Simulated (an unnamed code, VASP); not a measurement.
# Cross-check of MoS2 between VASP and the unnamed code

Wanted: the spread between two codes on one cell, functional and k mesh. The two relaxations start from unlike cells of this crystal (the structure described is the unnamed code's start), so only their ends are compared.

Calculated with the unnamed code; plane waves, with VASP 6.6.1 beside it; LDA and PBE.

## Step 1: Set-up

The structure is hexagonal, space group P6_3/mmc (No. 194). Conventional cell: a = 3.141 Å, b = 3.141 Å, c = 12.581 Å, α = 90.00°, β = 90.00°, γ = 120.00°. Mo has 6 S at 2.39 Å nearest. Nearest to S lie 3 Mo at 2.39 Å. Farther neighbours and most contacts between anions are not listed.

## Step 2: unnamed code: relaxation of cell and atoms, LDA

The unnamed code runs on its default PAW (the set named soft_2) files.

The relaxed volume is the usual yardstick between codes: in a stiff, nearly cubic crystal its relative difference is about their pressure difference at one cell divided by the bulk modulus.

The input, input.yaml:

```yaml
crystal:
  lattice:
    - [3.1413972295, 0.0, 0.0]
    - [-1.5706986147, 2.7205298041, 0.0]
    - [0.0, 0.0, 12.5812870837]
  atoms:
    - { symbol: Mo, position: [0.3333333333, 0.6666666667, 0.25] }
    - { symbol: Mo, position: [0.6666666667, 0.3333333333, 0.75] }
    - { symbol: S, position: [0.3333333333, 0.6666666667, 0.6260796285] }
    - { symbol: S, position: [0.6666666667, 0.3333333333, 0.1260796285] }
    - { symbol: S, position: [0.3333333333, 0.6666666667, 0.8739203715] }
    - { symbol: S, position: [0.6666666667, 0.3333333333, 0.3739203715] }
kpoints:
  mp_grid: { grid: [12, 12, 3] }
hamiltonian:
  xc: lda
scf:
  occupations: { method: fixed }
output:
  forces: true
  stress: true
  eigenvalues: true
relax:
  adjacent_minimum: "off"
  f_tol: 0.001
  max_steps: 60
  cell: { stress_tol: 0.01 }
```

Run with:

```console
$ dft run input.yaml --threads 8 --pin off --max-ram 16384MiB --backend cpu --events-out ev --progress --plain --runs-dir out
```

Numbers of over 12 decimals in the logs are rounded to 6 here.

The program printed:

```text
Engine: dft, aarch64-unknown-linux-gnu
Pseudopotentials: kind: paw
Pseudopotential: Mo, paw, valence charge 14, recommended cutoff 420 eV (normal), Mo.paw
Pseudopotential: S, paw, valence charge 6, recommended cutoff 420 eV (normal), S.paw
Functional definition: SPW92
  exchange = slater_x
  correlation = pw_c
Crystal: 6 atoms, lattice volume = 107.523 Å³
Basis set: ecut = 420 eV, 2059 PW (Γ)
Bands: 32, of which v1, the nominal top of the filled ones, is band 26 counted from 1 (25 counted from 0)
Symmetry: 24 space group operations
Space group: P63/mmc (ITA 194), of the structure as read, at distance tolerance 4.8e-5 Å
k-points: 38 of 432
Non-local potential: Mo, projectors of the file, l = 0: 3, l = 1: 2, l = 2: 2, l = 3: 1
Non-local potential: S, projectors of the file, l = 0: 2, l = 1: 2, l = 2: 2
PAW form: soft (Blöchl's): semilocal exchange-correlation on the pseudo side does not see the compensation charge
PAW frozen core: Mo, regenerated for the run's functional, and the local potential with it (the file was generated under x = pbe(κ = 0.804, μ = 0.219515), c = pbe(β = 0.066725))
PAW frozen core: S, regenerated for the run's functional, and the local potential with it (the file was generated under x = pbe(κ = 0.804, μ = 0.219515), c = pbe(β = 0.066725))
PAW one-centre angular grid: Mo, 590 points (default); XC on 64 Gauss nodes
PAW one-centre angular grid: S, 110 points (default); XC on 64 Gauss nodes
Initial density: superposition of atomic densities (neutral atoms: chi_scale 0, normalization atom), corrected by the library's trained network
Initial wavefunctions: pseudopotential atomic-orbital guess
Functional: x = slater, c = lda
SCF iter   1: F=—  HF=-13169.744648 eV  |F-HF|=—  |Δ(HF+E_count)|=         —  Δρ=7.78e-3  dr2=4.04e-2  ethr=1.77e-3  ⟨swp⟩=5.0  Hψ=4439  notcnv=0  defer=124
preconditioner: auto → Resta (q_TF=auto, 2.417 Å⁻¹)  ε∞=8.6  [insulator: Δε(μ)=0.944 eV  Ē_g=7.796 eV  n_scr=26 (ndim 8)  ℏωp=21.5 eV  f_vac=0.025  ε∞_Penn≈8.6]
SCF iter   2: F=—  HF=-13169.744664 eV  |F-HF|=—  |Δ(HF+E_count)|=   1.59e-5  Δρ=4.24e-3  dr2=6.99e-3  ethr=7.77e-5  ⟨swp⟩=2.4  Hψ=2192  notcnv=0  defer=152
SCF iter   3: F=—  HF=-13169.744904 eV  |F-HF|=—  |Δ(HF+E_count)|=   2.40e-4  Δρ=2.06e-3  dr2=2.11e-3  ethr=1.34e-5  ⟨swp⟩=2.1  Hψ=1593  notcnv=0  defer=152
SCF iter   4: F=—  HF=-13169.744959 eV  |F-HF|=—  |Δ(HF+E_count)|=   5.56e-5  Δρ=2.01e-4  dr2=1.45e-4  ethr=4.05e-6  ⟨swp⟩=2.2  Hψ=1543  notcnv=0  defer=136
SCF iter   5: F=—  HF=-13169.744948 eV  |F-HF|=—  |Δ(HF+E_count)|=   1.10e-5  Δρ=5.37e-5  dr2=3.75e-6  ethr=2.79e-7  ⟨swp⟩=2.0  Hψ=1663  notcnv=0  defer=61
SCF iter   6: F=—  HF=-13169.744951 eV  |F-HF|=—  |Δ(HF+E_count)|=   2.99e-6  Δρ=1.35e-5  dr2=4.31e-7  ethr=7.21e-9  ⟨swp⟩=2.0  Hψ=1762  notcnv=0  defer=56
SCF iter   7: F=-13169.744951 eV  HF=-13169.744951 eV  |F-HF|=1.99e-9  |Δ(HF+E_count)|=   4.72e-8  Δρ=2.94e-6  dr2=9.08e-9  ethr=1.92e-10  ⟨swp⟩=10.4  Hψ=5823  notcnv=0
SCF 1 converged in 7 iterations: F = -13169.744951 eV  dr2 = 9.08e-9
  greatest PAW one-centre occupation: 0.999 electrons in one spin orbital (limit 2), on the Mo atom at site 1 (counted from 0), in its partial waves of l = 0
relax step   1: F+E_penalty+E_count = -13169.74495132 eV  Δ(F+E_penalty+E_count) = +0.000e0 eV  max|allowed force component| = 1.801e-1 eV/Å  Δτ_max = 0.0000 Å  P = -2.741 GPa  Ω = 107.523 Å³  (7 SCF iters, dr2 threshold 1.00e-7 eV, accepted)
[...]
relax step   4: F+E_penalty+E_count = -13169.77946418 eV  Δ(F+E_penalty+E_count) = -7.978e-4 eV  max|allowed force component| = 3.786e-3 eV/Å  Δτ_max = 0.0056 Å  P = -0.007 GPa  Ω = 102.080 Å³  energy of the carried Pulay correction = +4.538e-4 eV  (5 SCF iters, dr2 threshold 6.00e-7 eV, accepted)
[...]
relax step   5: F+E_penalty+E_count = -13169.77953193 eV  Δ(F+E_penalty+E_count) = -6.775e-5 eV  max|allowed force component| = 3.476e-4 eV/Å  Δτ_max = 0.0023 Å  P = +0.006 GPa  Ω = 101.946 Å³  energy of the carried Pulay correction = +4.653e-4 eV  (5 SCF iters, dr2 threshold 3.42e-8 eV, accepted)
[...]
relax step   6: F+E_penalty+E_count = -13169.77915986 eV  Δ(F+E_penalty+E_count) = +3.721e-4 eV  max|allowed force component| = 3.858e-4 eV/Å  Δτ_max = 0.0000 Å  P = +0.005 GPa  Ω = 101.946 Å³  stress off target by 6.64e-3 GPa  SCF on the basis re-selected at this cell (its energy is not comparable with the rows above)  (7 SCF iters)
basis re-selected at this cell: Δ(F+E_penalty+E_count) = +3.721e-4 eV, ΔP = -0.002 GPa vs the last step (what re-selecting the basis moved, of the pressure what is left beyond the Pulay correction that the steps carried, after the strain that the cell walked since its last selection, with what the two solves' SCF thresholds leave and, on support functions, any second-order correction that the steps lacked; it is no measure of the basis error at this ecutwfc). The dense FFT grid was sized anew with the basis: this SCF ran on 24×24×81 points, the steps before it on 24×24×90, so part of this shift can come from that change (see relax.cell in the input reference). [rest of the remark cut]
SCF converged after 7 iterations
Free energy (F): -13169.779160 eV
Harris-Foulkes:  -13169.779160 eV  (|F-HF|=3.64e-12)
Internal energy: -13169.779160 eV  (E = F + TS)
E sigma→0 (E₀):  -13169.779160 eV
Fermi energy:    11.548411 eV
--- Per-component energies (eV) ---
  E_band       = -283.796729
  E_kinetic    = 1319.591926
  E_local      = -3798.905450  (includes V_loc(G=0)·N_el)
  E_nonlocal   = 412.828154
  E_hartree    = 1456.351519
  E_xc         = -753.989346
  E_vxc        = -813.608607  (∫ρ·V_xc dr)
  E_paw        = -8453.777476  (= ΣΔE_a)
  E_vpaw       = -316.405818  (= ΣTr[D̂ρ^β])
  E_aug_tail   = 0.000047  (compensation charges beyond the density's cutoff)
  E_ewald      = -3353.436957
  E_core_change = 1.558423  (= ΣΔE_core)
  E_smearing   = -0.000000  (= −TS)
  E_closure    = 0.000000  (closes the sum)
  Σ components = -13169.779160   (vs F -13169.779160, Δ=0.00e0)
--- Forces (eV/Å), atoms counted from 1 ---
  atom   1  Mo    -0.00000000    -0.00000000    -0.00000000
  atom   2  Mo    -0.00000000     0.00000000     0.00000000
  atom   3  S      0.00000000     0.00000000    -0.00038578
  atom   4  S     -0.00000000    -0.00000000    -0.00038578
  atom   5  S     -0.00000000     0.00000000     0.00038578
  atom   6  S     -0.00000000    -0.00000000     0.00038578
  max |Σ_I F_I| component: 4.51e-17 eV/Å
--- Stress (GPa, compression-positive) ---
        0.003487       0.000000      -0.000000
        0.000000       0.003487       0.000000
       -0.000000       0.000000       0.006642
  P = ⅓ Tr σ = 0.0045 GPa (0.045 kbar)
--- Band table (eV; the first three rows and the last of 38) ---
  k-point 0: bands = [... 22 lower, 9.3355, 10.1443, 10.4036, 11.5484, 13.6808, 13.6808, 13.7120, 13.7120, ... 2 higher]
  k-point 1: bands = [... 22 lower, 9.3214, 9.3214, 11.0169, 11.4234, 13.6815, 13.6815, 13.6934, 13.6934, ... 2 higher]
  k-point 2: bands = [... 22 lower, 9.4091, 10.1674, 10.5514, 11.3236, 13.5541, 13.5903, 13.6865, 13.7228, ... 2 higher]
  k-point 37: bands = [... 22 lower, 8.6304, 8.6304, 10.6861, 10.7924, 12.6235, 12.6235, 13.4131, 14.0292, ... 2 higher]
--- Relaxed structure (5 steps of the walk, 5 accepted, 1 SCFs on fresh bases) ---
  F+E_penalty+E_count = -13169.77915986 eV   max|allowed force component| = 3.858e-4 eV/Å   (the final SCF, on the basis selected at the relaxed cell)
  cell:  # Å, volume = 101.9462 Å³
    - [3.122187, -2.8690992077807973e-11, 0]
    - [-1.561093, 2.703893, 0]
    - [0, 0, 12.075982]
  atoms:
    - { symbol: Mo, position: [0.333333, 0.666667, 0.250000] }
    - { symbol: Mo, position: [0.666667, 0.333333, 0.750000] }
    - { symbol: S, position: [0.333333, 0.666667, 0.621302] }
    - { symbol: S, position: [0.666667, 0.333333, 0.121302] }
    - { symbol: S, position: [0.333333, 0.666667, 0.878698] }
    - { symbol: S, position: [0.666667, 0.333333, 0.378698] }
```

It took 6 s on 8 threads of Arm Neoverse V1, shared host; peak memory 0.55 GiB.

## Step 3: VASP: relaxation of cell and atoms, LDA

Its own start cell and the same functional (in two slightly different forms) and mesh now go to VASP, with its own data sets.

Lines of VASP's logs that name or quote its potential files are left out.

The input, INCAR:

```
SYSTEM = MoS2
PREC = Accurate
ENCUT = 500
EDIFF = 1E-07
NELM = 120
ISMEAR = 0
SIGMA = 0.01
LREAL = .FALSE.
ALGO = Normal
GGA = CA
NBANDS = 32
LASPH = .TRUE.
LORBIT = 11
LWAVE = .FALSE.
LCHARG = .FALSE.
ISIF = 3
IBRION = 2
NSW = 80
EDIFFG = -0.005
GGA_COMPAT = .FALSE.
NELMIN = 4
EFERMI = MIDGAP
KPAR = 2
```

The input, POSCAR:

```
MoS2
1.0
    3.1237829552      0.0000000034      0.0000000000
   -1.5618919719      2.7052757813      0.0000000000
    0.0000000000      0.0000000000     12.0669118704
Mo S
2 4
Direct
    0.3333335007      0.6666667892      0.2500000199
    0.6666668176      0.3333332108      0.7499999801
    0.3333335007      0.6666667892      0.6212028236
    0.6666668176      0.3333332108      0.1212027838
    0.3333335007      0.6666667892      0.8787972162
    0.6666668176      0.3333332108      0.3787972559
```

The input, KPOINTS:

```
Automatic mesh
0
Gamma
12 12 3
0 0 0
```

Potentials, in the order of the species: Mo_sv and S (LDA family, release 64).

Run with:

```console
$ mpirun -np 2 vasp_std
```

The program printed:

```text
[banner, memory and clock lines left out]
running    2 mpi-ranks, on    1 nodes
 distrk:  each k-point on    1 cores,    2 groups
 distr:  one band on    1 cores,    1 groups

 POSCAR found type information on POSCAR MoS
 POSCAR found :  2 types and       6 ions
 LDA part: xc-table for (Slater(with rela. corr.)+CA(PZ))
 , standard interpolation
 POSCAR, INCAR and KPOINTS ok, starting setup
 FFT: planning ... GRIDC
 FFT: planning ... GRID_SOFT
 FFT: planning ... GRID
 WAVECAR not read
 entering main loop
       N       E                     dE             d eps       ncg     rms          rms(c)
DAV:   1     0.461019308069E+03    0.46102E+03   -0.28946E+04  2704   0.151E+03
DAV:   2    -0.251962922436E+02   -0.48622E+03   -0.47485E+03  2888   0.406E+02
DAV:   3    -0.512778734552E+02   -0.26082E+02   -0.25879E+02  3120   0.828E+01
DAV:   4    -0.518025486086E+02   -0.52468E+00   -0.52305E+00  2928   0.117E+01
DAV:   5    -0.518140963619E+02   -0.11548E-01   -0.11543E-01  3040   0.169E+00    0.374E+01
DAV:   6    -0.496509495079E+02    0.21631E+01   -0.17286E+01  2760   0.248E+01    0.125E+01
DAV:   7    -0.492750849942E+02    0.37586E+00   -0.73540E+00  2792   0.156E+01    0.902E+00
DAV:   8    -0.489583733562E+02    0.31671E+00   -0.12573E+00  2944   0.686E+00    0.269E+00
DAV:   9    -0.489655012105E+02   -0.71279E-02   -0.10666E-01  3192   0.156E+00    0.114E+00
DAV:  10    -0.489579662212E+02    0.75350E-02   -0.44211E-02  2976   0.130E+00    0.233E-01
DAV:  11    -0.489578992501E+02    0.66971E-04   -0.20358E-03  3032   0.262E-01    0.123E-01
DAV:  12    -0.489578732726E+02    0.25977E-04   -0.14774E-04  2904   0.601E-02    0.798E-02
DAV:  13    -0.489578543665E+02    0.18906E-04   -0.17841E-04  3136   0.728E-02    0.193E-02
DAV:  14    -0.489578529720E+02    0.13945E-05   -0.18965E-05  2976   0.276E-02    0.107E-02
DAV:  15    -0.489578529275E+02    0.44468E-07   -0.77990E-07  2704   0.509E-03
   1 F= -.48957853E+02 E0= -.48957853E+02  d E =-.489579E+02
 curvature:   0.00 expect dE= 0.000E+00 dE for cont linesearch  0.000E+00
 trial: gam= 0.00000 g(F)=  0.179E-05 g(S)=  0.183E-04 ort = 0.000E+00 (trialstep = 0.100E+01)
 search vector abs. value=  0.201E-04
 bond charge predicted
       N       E                     dE             d eps       ncg     rms          rms(c)
DAV:   1    -0.489580315303E+02   -0.17856E-03   -0.48348E-03  2624   0.553E-01    0.164E-01
DAV:   2    -0.489578871478E+02    0.14438E-03   -0.79668E-04  2832   0.209E-01    0.406E-02
DAV:   3    -0.489578572715E+02    0.29876E-04   -0.14751E-04  2808   0.601E-02    0.218E-02
DAV:   4    -0.489578519666E+02    0.53050E-05   -0.30581E-05  2816   0.370E-02    0.131E-02
DAV:   5    -0.489578521826E+02   -0.21600E-06   -0.36443E-06  3240   0.113E-02    0.129E-02
DAV:   6    -0.489578520221E+02    0.16048E-06   -0.19376E-06  2536   0.677E-03    0.253E-03
DAV:   7    -0.489578520116E+02    0.10446E-07   -0.26781E-07  2144   0.373E-03
   2 F= -.48957852E+02 E0= -.48957852E+02  d E =0.915888E-06
 trial-energy change:    0.000001  1 .order   -0.000002   -0.000020    0.000017
 step:   0.4420(harm=  0.5443)  dis= 0.00006  next Energy=   -48.957857 (dE=-0.422E-05)
 bond charge predicted
       N       E                     dE             d eps       ncg     rms          rms(c)
DAV:   1    -0.489579126072E+02   -0.60585E-04   -0.15208E-03  2608   0.310E-01    0.915E-02
DAV:   2    -0.489578674437E+02    0.45164E-04   -0.25048E-04  2816   0.117E-01    0.229E-02
DAV:   3    -0.489578580846E+02    0.93590E-05   -0.46088E-05  2776   0.336E-02    0.120E-02
DAV:   4    -0.489578564478E+02    0.16368E-05   -0.95609E-06  2744   0.207E-02    0.738E-03
DAV:   5    -0.489578565219E+02   -0.74121E-07   -0.11272E-06  3208   0.629E-03    0.725E-03
DAV:   6    -0.489578564773E+02    0.44609E-07   -0.61653E-07  2448   0.382E-03
   3 F= -.48957856E+02 E0= -.48957856E+02  d E =-.354982E-05
 curvature:  -0.26 expect dE=-0.262E-05 dE for cont linesearch -0.266E-07
 trial: gam= 0.57520 g(F)=  0.456E-05 g(S)=  0.556E-05 ort =-0.144E-05 (trialstep = 0.888E+00)
 search vector abs. value=  0.151E-04
 reached required accuracy - stopping structural energy minimisation
```

Parts of OUTCAR (step 3):

```text
ion  position               nearest neighbor table
   1  0.333  0.667  0.250-   6 2.38   4 2.38   6 2.38   4 2.38   6 2.38   4 2.38
   2  0.667  0.333  0.750-   3 2.38   3 2.38   5 2.38   5 2.38   3 2.38   5 2.38
   3  0.333  0.667  0.621-   2 2.38   2 2.38   2 2.38
   4  0.667  0.333  0.121-   1 2.38   1 2.38   1 2.38
   5  0.333  0.667  0.879-   2 2.38   2 2.38   2 2.38
   6  0.667  0.333  0.379-   1 2.38   1 2.38   1 2.38

  LATTYP: Found a hexagonal cell.
 ALAT       =     3.1237829552
 C/A-ratio  =     3.8629162280

 Subroutine GETGRP returns: Found 24 space group operations
 (whereof 12 operations were pure point group operations)

The static configuration has the point symmetry D_3d.
 The point group associated with its full space group is D_6h.

 Found     38 irreducible k-points:

   k-points           NKPTS =     38   k-points in BZ     NKDIM =     38   number of bands    NBANDS=     32

   dimension x,y,z NGX =    24 NGY =   24 NGZ =   90
   dimension x,y,z NGXF=    48 NGYF=   48 NGZF=  180

   ENCUT  =  500.0 eV  36.75 Ry    6.06 a.u.   5.70  5.70 22.00*2*pi/ulx,y,z

   NELECT =      52.0000    total number of electrons

 k-points in reciprocal lattice and weights: Automatic mesh
   0.00000000  0.00000000  0.00000000       0.002
   0.08333333  0.00000000  0.00000000       0.014
   0.16666667  0.00000000  0.00000000       0.014
   0.25000000  0.00000000  0.00000000       0.014
   0.33333333  0.00000000  0.00000000       0.014
   0.41666667  0.00000000  0.00000000       0.014
   0.50000000  0.00000000  0.00000000       0.007
   0.08333333  0.08333333  0.00000000       0.014
   0.16666667  0.08333333  0.00000000       0.028
[...]
0.33333333  0.25000000  0.33333333       0.056
   0.33333333  0.33333333  0.33333333       0.009

 average (electrostatic) potential at core
       1 -74.1532       2 -74.1533       3 -84.3720       4 -84.3719       5 -84.3719
       6 -84.3719

 E-fermi :   8.4360

 k-point     1 :       0.0000    0.0000    0.0000
  band No.  band energies     occupation
    ...
     22       5.8591      2.00000
     23       5.8591      2.00000
     24       6.6685      2.00000
     25       6.9315      2.00000
     26       8.0693      2.00000
     27      10.2028      0.00000
     28      10.2028      0.00000
     29      10.2350      0.00000
     30      10.2350      0.00000
     31      10.3855      0.00000
    ...

 k-point     2 :       0.0833    0.0000    0.0000
  band No.  band energies     occupation
    ...
     22       5.6855      2.00000
     23       5.9334      2.00000
     24       6.6913      2.00000
     25       7.0753      2.00000
     26       7.8430      2.00000
     27      10.0794      0.00000
     28      10.1171      0.00000
     29      10.2102      0.00000
     30      10.2429      0.00000
     31      10.3040      0.00000
    ...

 k-point     3 :       0.1667    0.0000    0.0000
  band No.  band energies     occupation
    ...
     22       5.2780      2.00000
     23       5.9132      2.00000
     24       6.6800      2.00000
     25       6.9247      2.00000
     26       7.2117      2.00000
     27       9.5360      0.00000
     28       9.9321      0.00000
     29       9.9446      0.00000
     30      10.1645      0.00000
     31      10.2173      0.00000
    ...

  Total        0.0048610      0.0048610      0.0253916     -0.0000000     -0.0000000      0.0000000
  in kB        0.0763940      0.0763940      0.3990506     -0.0000000     -0.0000000      0.0000000
  external PRESSURE =       0.1839462 kB  Pullay stress =       0.0000000 kB

  energy-cutoff  :      500.00
  volume of cell :      101.95
      direct lattice vectors                 reciprocal lattice vectors
     3.123414082  0.000000003 -0.000000000     0.320162480  0.184845926 -0.000000000
    -1.561707535  2.704956327 -0.000000000    -0.000000000  0.369691736 -0.000000000
     0.000000000  0.000000000 12.066555346    -0.000000000  0.000000000  0.082873693

 POSITION                                       TOTAL-FORCE (eV/Angst)
 -----------------------------------------------------------------------------------
      0.00000      1.80330      3.01664        -0.000000     -0.000000      0.000000
      1.56171      0.90165      9.04992         0.000000      0.000000      0.000000
      0.00000      1.80330      7.49571         0.000000      0.000000     -0.004859
      1.56171      0.90165      1.46244        -0.000000     -0.000000     -0.004859
      0.00000      1.80330     10.60412        -0.000000     -0.000000      0.004859
      1.56171      0.90165      4.57084        -0.000000      0.000000      0.004859
 -----------------------------------------------------------------------------------
    total drift:                               -0.001555      0.000054     -0.000121

  FREE ENERGIE OF THE ION-ELECTRON SYSTEM (eV)
  ---------------------------------------------------
  free  energy   TOTEN  =       -48.9578564773 eV

  energy  without entropy=      -48.9578564773  energy(sigma->0) =      -48.95785648

 reached required accuracy - stopping structural energy minimisation

 total charge
# of ion       s       p       d       tot
------------------------------------------
    1        2.305   6.237   4.033  12.575
    2        2.305   6.237   4.033  12.575
    3        1.363   2.341   0.000   3.704
    4        1.363   2.341   0.000   3.704
    5        1.363   2.341   0.000   3.704
    6        1.363   2.341   0.000   3.704
--------------------------------------------------
tot         10.063  21.839   8.066  39.968

[... 3 further parts left out ...]
```

CONTCAR:

```
MoS2
   1.00000000000000
     3.1234140816187002    0.0000000034665965   -0.0000000000000000
    -1.5617075349929583    2.7049563272370993   -0.0000000000000000
     0.0000000000000000    0.0000000000000000   12.0665553458094994
  Mo              S
     2     4
Direct
     0.3333335007000002    0.6666667892000007    0.2500000198999999
     0.6666668176000030    0.3333332107999993    0.7499999801000001
     0.3333335007000002    0.6666667892000007    0.6211974423061912
     0.6666668176000030    0.3333332107999993    0.1211974025061915
     0.3333335007000002    0.6666667892000007    0.8788025974938085
     0.6666668176000030    0.3333332107999993    0.3788026371938064
```

This run has no spin polarisation, so a moment on Mo, if there is one, isn't seen. The run keeps the 24 symmetry operations of its start, so it cannot find a distortion of lower symmetry.

(Continued in part 2 of 2.)

[Lines on the potential files, build, host, timing and source positions are cut from VASP's logs without a mark.]

[Logs are printed without paths, hosts, clocks, repeated set-up lines and the standing remarks that a program may print on its own settings, such as how far it seeks lower states.]

[Hosts, paths, dates, database ids (printed as entryN), source tags and the programs' standing remarks are cut or masked in the printed files.]

[VASP runs that did not converge can be left out without a line of their own.]
